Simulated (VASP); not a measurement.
# LuBrO (P4/nmm) in VASP: single point with LDA

Aim: the single point of LuBrO with LDA.

Program: VASP 6.6.1. These are calculated values, not measurements. Logs are shortened: lines on timing, memory, paths and dates and some standing lists are left out, and cuts for length are marked.

### 1 The cell of the first run

It takes space group P4/nmm (No. 129, tetragonal). Conventional cell: a = 3.765 Å, b = 3.765 Å, c = 8.354 Å, α = 90.00°, β = 90.00°, γ = 90.00°. Lu (site symmetry 4mm) has 4 O at 2.18 Å within 2.9 Å. Br (site symmetry 4mm) has 5 Lu at 3.12 to 3.85 Å and 4 O at 3.33 Å and 8 Br at 3.76 to 3.91 Å within 4.1 Å. O (site symmetry -4m2) has 4 Lu at 2.18 Å and 4 O at 2.66 Å within 2.9 Å.

### 2 Single point, LDA

INCAR reads:

```
ALGO     = Normal         # electronic algorithm
EDIFF    = 1E-7           # SCF threshold, eV
ENCUT    = 520            # plane-wave cutoff, eV
GGA      = CA             # functional
ISIF     = 2              # what is computed and relaxed
ISMEAR   = 0              # smearing method
LASPH    = True           # aspherical terms in the spheres
LCHARG   = True           # write CHGCAR
LELF     = True           # ELF
LREAL    = False          # projectors in reciprocal space
LUSENCCL = False        
LVHAR    = True         
LWAVE    = False          # write WAVECAR
NBANDS   = 47             # bands
NELM     = 100            # most SCF steps
PREC     = Accurate       # precision mode
SIGMA    = 0.01           # smearing width, eV
```

KPOINTS reads:

```
k-points
0
Gamma
  4 4 2
```

POSCAR reads:

```
LuBrO
1.0
    3.7646000000      0.0000000000      0.0000000000
    0.0000000000      3.7646000000      0.0000000000
    0.0000000000      0.0000000000      8.3540000000
Lu Br O
2 2 2
Direct
    0.0000000000      0.5000000000      0.3672400000
    0.5000000000      0.0000000000      0.6327600000
    0.5000000000      0.0000000000      0.1718000000
    0.0000000000      0.5000000000      0.8282000000
    0.0000000000      0.0000000000      0.5000000000
    0.5000000000      0.5000000000      0.5000000000
```

Potentials or basis: VASP PAW PBE potentials, release 64 (Lu, Br, O).

Run with:

```console
> cat potpaw_PBE.64/Lu/POTCAR potpaw_PBE.64/Br/POTCAR potpaw_PBE.64/O/POTCAR > POTCAR
> mpirun -np 1 vasp_std > vasp.out
```

OUTCAR:

```text
EDIFF = 1E-7
   ENCUT = 520
   GGA = CA
   ISIF = 2
   ISMEAR = 0
   LASPH = True
   LREAL = False
   NELM = 100
   PREC = Accurate

 ion  position               nearest neighbor table
   1  0.000  0.500  0.367-   5 2.18   6 2.18   5 2.18   6 2.18   3 3.12   3 3.12   3 3.12   3 3.12
                             2 3.47   2 3.47   2 3.47   2 3.47
   2  0.500  0.000  0.633-   5 2.18   6 2.18   6 2.18   5 2.18   4 3.12   4 3.12   4 3.12   4 3.12
                             1 3.47   1 3.47   1 3.47   1 3.47
   3  0.500  0.000  0.172-   1 3.12   1 3.12   1 3.12   1 3.12
   4  0.000  0.500  0.828-   2 3.12   2 3.12   2 3.12   2 3.12
   5  0.000  0.000  0.500-   1 2.18   2 2.18   1 2.18   2 2.18
   6  0.500  0.500  0.500-   1 2.18   2 2.18   2 2.18   1 2.18

  LATTYP: Found a simple tetragonal cell.
 ALAT       =     3.7646000000
 C/A-ratio  =     2.2190936620

  Lattice vectors:

 A1 = (   3.7646000000,   0.0000000000,   0.0000000000)
 A2 = (   0.0000000000,   3.7646000000,   0.0000000000)
 A3 = (   0.0000000000,   0.0000000000,   8.3540000000)

Analysis of symmetry for initial positions (statically):
=====================================================================
 Subroutine PRICEL returns:
 Original cell was already a primitive cell.

 Routine SETGRP: Setting up the symmetry group for a
 simple tetragonal supercell.

 Subroutine GETGRP returns: Found 16 space group operations
 (whereof  8 operations were pure point group operations)
 out of a pool of 16 trial point group operations.

The static configuration has the point symmetry D_2d.
 The point group associated with its full space group is D_4h.

Analysis of symmetry for dynamics (positions and initial velocities):
=====================================================================
 Subroutine PRICEL returns:
 Original cell was already a primitive cell.

 Routine SETGRP: Setting up the symmetry group for a
 simple tetragonal supercell.

 Subroutine GETGRP returns: Found 16 space group operations
 (whereof  8 operations were pure point group operations)
 out of a pool of 16 trial point group operations.

The dynamic configuration has the point symmetry D_2d.
 The point group associated with its full space group is D_4h.

 Subroutine INISYM returns: Found 16 space group operations
 (whereof  8 operations are pure point group operations),
 and found     1 'primitive' translations

----------------------------------------------------------------------------------------

                                     Primitive cell

  volume of cell :     118.3947

  direct lattice vectors                    reciprocal lattice vectors
     3.764600000  0.000000000  0.000000000     0.265632471  0.000000000  0.000000000
     0.000000000  3.764600000  0.000000000     0.000000000  0.265632471  0.000000000
     0.000000000  0.000000000  8.354000000     0.000000000  0.000000000  0.119703136

  length of vectors
     3.764600000  3.764600000  8.354000000     0.265632471  0.265632471  0.119703136

  position of ions in fractional coordinates (direct lattice)
     0.000000000  0.500000000  0.367240000
     0.500000000  0.000000000  0.632760000
     0.500000000  0.000000000  0.171800000
     0.000000000  0.500000000  0.828200000
     0.000000000  0.000000000  0.500000000
     0.500000000  0.500000000  0.500000000

  ion indices of the primitive-cell ions
   primitive index   ion index
                 1           1
                 2           2
                 3           3
                 4           4
                 5           5
                 6           6

----------------------------------------------------------------------------------------

 KPOINTS: k-points

Automatic generation of k-mesh.
 Grid dimensions read from file:
 generate k-points for:    4    4    2

 Generating k-lattice:

  Cartesian coordinates                     Fractional coordinates (reciprocal lattice)
     0.066408118  0.000000000  0.000000000     0.250000000  0.000000000  0.000000000
     0.000000000  0.066408118  0.000000000     0.000000000  0.250000000  0.000000000
     0.000000000  0.000000000  0.059851568     0.000000000  0.000000000  0.500000000

  Length of vectors
     0.066408118  0.066408118  0.059851568

  Shift w.r.t. Gamma in fractional coordinates (k-lattice)
     0.000000000  0.000000000  0.000000000

 Subroutine IBZKPT returns following result:
 ===========================================

 Found     12 irreducible k-points:

 Following reciprocal coordinates:
            Coordinates               Weight
  0.000000  0.000000  0.000000      1.000000
  0.250000  0.000000  0.000000      4.000000
  0.500000  0.000000  0.000000      2.000000
  0.250000  0.250000  0.000000      4.000000
  0.500000  0.250000  0.000000      4.000000
  0.500000  0.500000  0.000000      1.000000
  0.000000  0.000000  0.500000      1.000000
  0.250000  0.000000  0.500000      4.000000
  0.500000  0.000000  0.500000      2.000000
  0.250000  0.250000  0.500000      4.000000
  0.500000  0.250000  0.500000      4.000000
  0.500000  0.500000  0.500000      1.000000
   k-points           NKPTS =     12   k-points in BZ     NKDIM =     12   number of bands    NBANDS=     47
   number of dos      NEDOS =    301   number of ions     NIONS =      6
   total plane-waves  NPLWV =  50176
   dimension x,y,z NGX =    28 NGY =   28 NGZ =   64
   dimension x,y,z NGXF=    56 NGYF=   56 NGZF=  128
   ions per type =               2   2   2
   NGX,Y,Z   is equivalent  to a cutoff of  12.36, 12.36, 12.74 a.u.
   NGXF,Y,Z  is equivalent  to a cutoff of  24.73, 24.73, 25.47 a.u.
 SYSTEM =  unknown system
   PREC   = accura    normal or accurate (medium, high low for compatibility)
   ISTART =      0    job   : 0-new  1-cont  2-samecut
   ICHARG =      2    charge: 1-file 2-atom 10-const
   ISPIN  =      1    spin polarized calculation?
   LNONCOLLINEAR =      F non collinear calculations
   LSORBIT =      F    spin-orbit coupling
   LASPH  =      T    aspherical Exc in radial PAW
   ENCUT  =  520.0 eV  38.22 Ry    6.18 a.u.   7.00  7.00 15.53*2*pi/ulx,y,z
   NELM   =    100;   NELMIN=  2; NELMDL= -5     # of ELM steps
   EDIFF  = 0.1E-06   stopping-criterion for ELM
   LREAL  =      F    real-space projection
   EDIFFG = 0.1E-05   stopping-criterion for IOM
   NSW    =      0    number of steps for IOM
   IBRION =     -1    ionic relax: 0-MD 1-quasi-New 2-CG
   NFREE  =      0    steps in history (QN), initial steepest desc. (CG)
   ISIF   =      2    stress and relaxation
   ISYM   =      2    0-nonsym 1-usesym 2-fastsym
   POTIM  = 0.5000    time-step for ionic-motion
   TEBEG  =    0.0;   TEEND  =   0.0 temperature during run
   PSTRESS=    0.0 pullay stress
   NELECT =      76.0000    total number of electrons
   NUPDOWN=      -1.0000    fix difference up-down
   EMIN   =  10.00;   EMAX   =-10.00  energy-range for DOS
   EFERMI =   0.00;   METHOD = LEGACY
   ISMEAR =     0;   SIGMA  =   0.01  broadening in eV -4-tet -1-fermi 0-gaus
   EFERMI_NEDOS =   21; number of points for ismear=-14 and -15
   IALGO  =     38    algorithm
   IMIX   =      4    mixing-type and parameters
     AMIX     =   0.40;   BMIX     =  1.00
     AMIX_MAG =   1.60;   BMIX_MAG =  1.00
  volume/ion in A,a.u.               =      19.73       133.16
  Fermi-wavevector in a.u.,A,eV,Ry     =   1.412219  2.668707 27.134940  1.994362
  Thomas-Fermi vector in A             =   2.533990
   LORBIT       =      0    0 simple, 1 ext, 2 COOP (PROOUT), +10 PAW based schemes
   GGA     = CA    functional components
   LHFCALC =     F    Hartree Fock is set to
   AEXX    =    0.0000 exact exchange contribution
   IVDW    =     0    specifies the selected vdW correction
   LEPSILON=     F    determine dielectric tensor
   LRPA    =     F    only Hartree local field effects (RPA)
 non-spin polarized calculation
 Gauss-broadening in eV      SIGMA  =   0.01
  energy-cutoff  :      520.00
  volume of cell :      118.39
 maximum number of plane-waves:      3212
 NGX is ok and might be reduce to    28
   NGX = 13   NGY = 13   NGZ = 31

 number of electron      76.0000001 magnetization

 Free energy of the ion-electron system (eV)
  ---------------------------------------------------
  ext. energy  EPLUGINS =         0.00000000
  ---------------------------------------------------
  free energy    TOTEN  =       -43.67219238 eV

  energy without entropy =      -43.67219238  energy(sigma->0) =      -43.67219238

 E-fermi :   0.8484     XC(G=0): -10.5620

 val. band max:        0.7841563113   @ k =   0.0000   0.0000   0.0000
 cond. band min:       4.6805111048   @ k =   0.0000   0.0000   0.0000
 fundamental gap:      3.8963547936
 Fermi energy:         0.8483969745

 k-point     1 :       0.0000    0.0000    0.0000
  band No.  band energies     occupation
      1     -52.8566      2.00000
      2     -52.8302      2.00000
      3     -24.2366      2.00000
      4     -23.8086      2.00000
      5     -23.8086      2.00000
      6     -23.7784      2.00000
[... 39 lines left out ...]
     46       8.8768      0.00000
     47       9.3080      0.00000

 k-point     2 :       0.2500    0.0000    0.0000
  band No.  band energies     occupation
      1     -52.8506      2.00000
      2     -52.8320      2.00000
      3     -24.2342      2.00000
      4     -24.0053      2.00000
      5     -23.7768      2.00000
      6     -23.7442      2.00000
[... 39 lines left out ...]
     46       8.0708      0.00000
     47       8.7473      0.00000

 k-point     3 :       0.5000    0.0000    0.0000
  band No.  band energies     occupation
      1     -52.8392      2.00000
      2     -52.8392      2.00000
      3     -24.2069      2.00000
      4     -24.2069      2.00000
      5     -23.7592      2.00000
      6     -23.7592      2.00000
[... 39 lines left out ...]
     46       8.2314      0.00000
     47       8.2429      0.00000

 k-point     4 :       0.2500    0.2500    0.0000
  band No.  band energies     occupation
      1     -52.8458      2.00000
      2     -52.8326      2.00000
      3     -24.2322      2.00000
      4     -24.0360      2.00000
      5     -23.9081      2.00000
      6     -23.7852      2.00000
[... 339 lines left out ...]
     46       8.1073      0.00000
     47       8.2861      0.00000

 k-point    11 :       0.5000    0.2500    0.5000
  band No.  band energies     occupation
      1     -52.8370      2.00000
      2     -52.8370      2.00000
      3     -24.2104      2.00000
      4     -24.2104      2.00000
      5     -23.8546      2.00000
      6     -23.8546      2.00000
[... 39 lines left out ...]
     46       8.2555      0.00000
     47       8.4057      0.00000

 k-point    12 :       0.5000    0.5000    0.5000
  band No.  band energies     occupation
      1     -52.8349      2.00000
      2     -52.8349      2.00000
      3     -24.2485      2.00000
      4     -24.2485      2.00000
      5     -23.8907      2.00000
      6     -23.8907      2.00000
[... 39 lines left out ...]
     46       7.5514      0.00000
     47       9.1675      0.00000

------------------------ aborting loop because EDIFF is reached ----------------------------------------

  FORCE on cell =-STRESS in cart. coord.  units (eV):
  Direction    XX          YY          ZZ          XY          YZ          ZX
  --------------------------------------------------------------------------------------
  -------------------------------------------------------------------------------------
  Total       -3.6084885     -3.6084885     -2.4886566      0.0000000      0.0000000      0.0000000
  in kB      -48.8319149    -48.8319149    -33.6777762      0.0000000      0.0000000      0.0000000
  external PRESSURE =     -43.7805354 kB  Pullay stress =       0.0000000 kB

 VOLUME and BASIS-vectors are now :
 -----------------------------------------------------------------------------
  energy-cutoff  :      520.00
  volume of cell :      118.39
      direct lattice vectors                 reciprocal lattice vectors
     3.764600000  0.000000000  0.000000000     0.265632471  0.000000000  0.000000000
     0.000000000  3.764600000  0.000000000     0.000000000  0.265632471  0.000000000
     0.000000000  0.000000000  8.354000000     0.000000000  0.000000000  0.119703136

 POSITION                                       TOTAL-FORCE (eV/Angst)
 -----------------------------------------------------------------------------------
      0.00000      1.88230      3.06792         0.000000      0.000000      0.384289
      1.88230      0.00000      5.28608        -0.000000     -0.000000     -0.384289
      1.88230      0.00000      1.43522         0.000000     -0.000000      0.176406
      0.00000      1.88230      6.91878         0.000000     -0.000000     -0.176406
      0.00000      0.00000      4.17700         0.000000     -0.000000      0.000000
      1.88230      1.88230      4.17700         0.000000      0.000000      0.000000
 -----------------------------------------------------------------------------------
    total drift:                                0.000000     -0.000000      0.000000

  FREE ENERGIE OF THE ION-ELECTRON SYSTEM (eV)
  ---------------------------------------------------
  free  energy   TOTEN  =       -43.6721923837 eV

  energy  without entropy=      -43.6721923837  energy(sigma->0) =      -43.67219238
```

Run time: 27 s. Hardware: 1 × NVIDIA H100 80GB with 1 thread of AMD EPYC 7R13 (Zen 3), shared host; peak memory 1.3 GiB.

What came out:

| Item | Value |
| --- | --- |
| Free energy | -43.6722 eV |
| Pressure | -4.4 GPa |
| Largest force | 0.384 eV/Å |
| Band gap on the k mesh | 3.90 eV |

Forces on the atoms (eV/Å):
```
Lu   0.000  0.000  0.384
Lu   0.000  0.000 -0.384
Br   0.000  0.000  0.176
Br   0.000  0.000 -0.176
O    0.000  0.000  0.000
O    0.000  0.000  0.000
```

Stress tensor (GPa, compression positive):
```
-4.88  0.00  0.00
 0.00 -4.88  0.00
 0.00  0.00 -3.37
```

Caveat: the cell stands under tension; the PAW data sets were made with another functional, which shifts forces and pressure a little; spin-orbit coupling is left out, which moves the levels of the heavy elements.
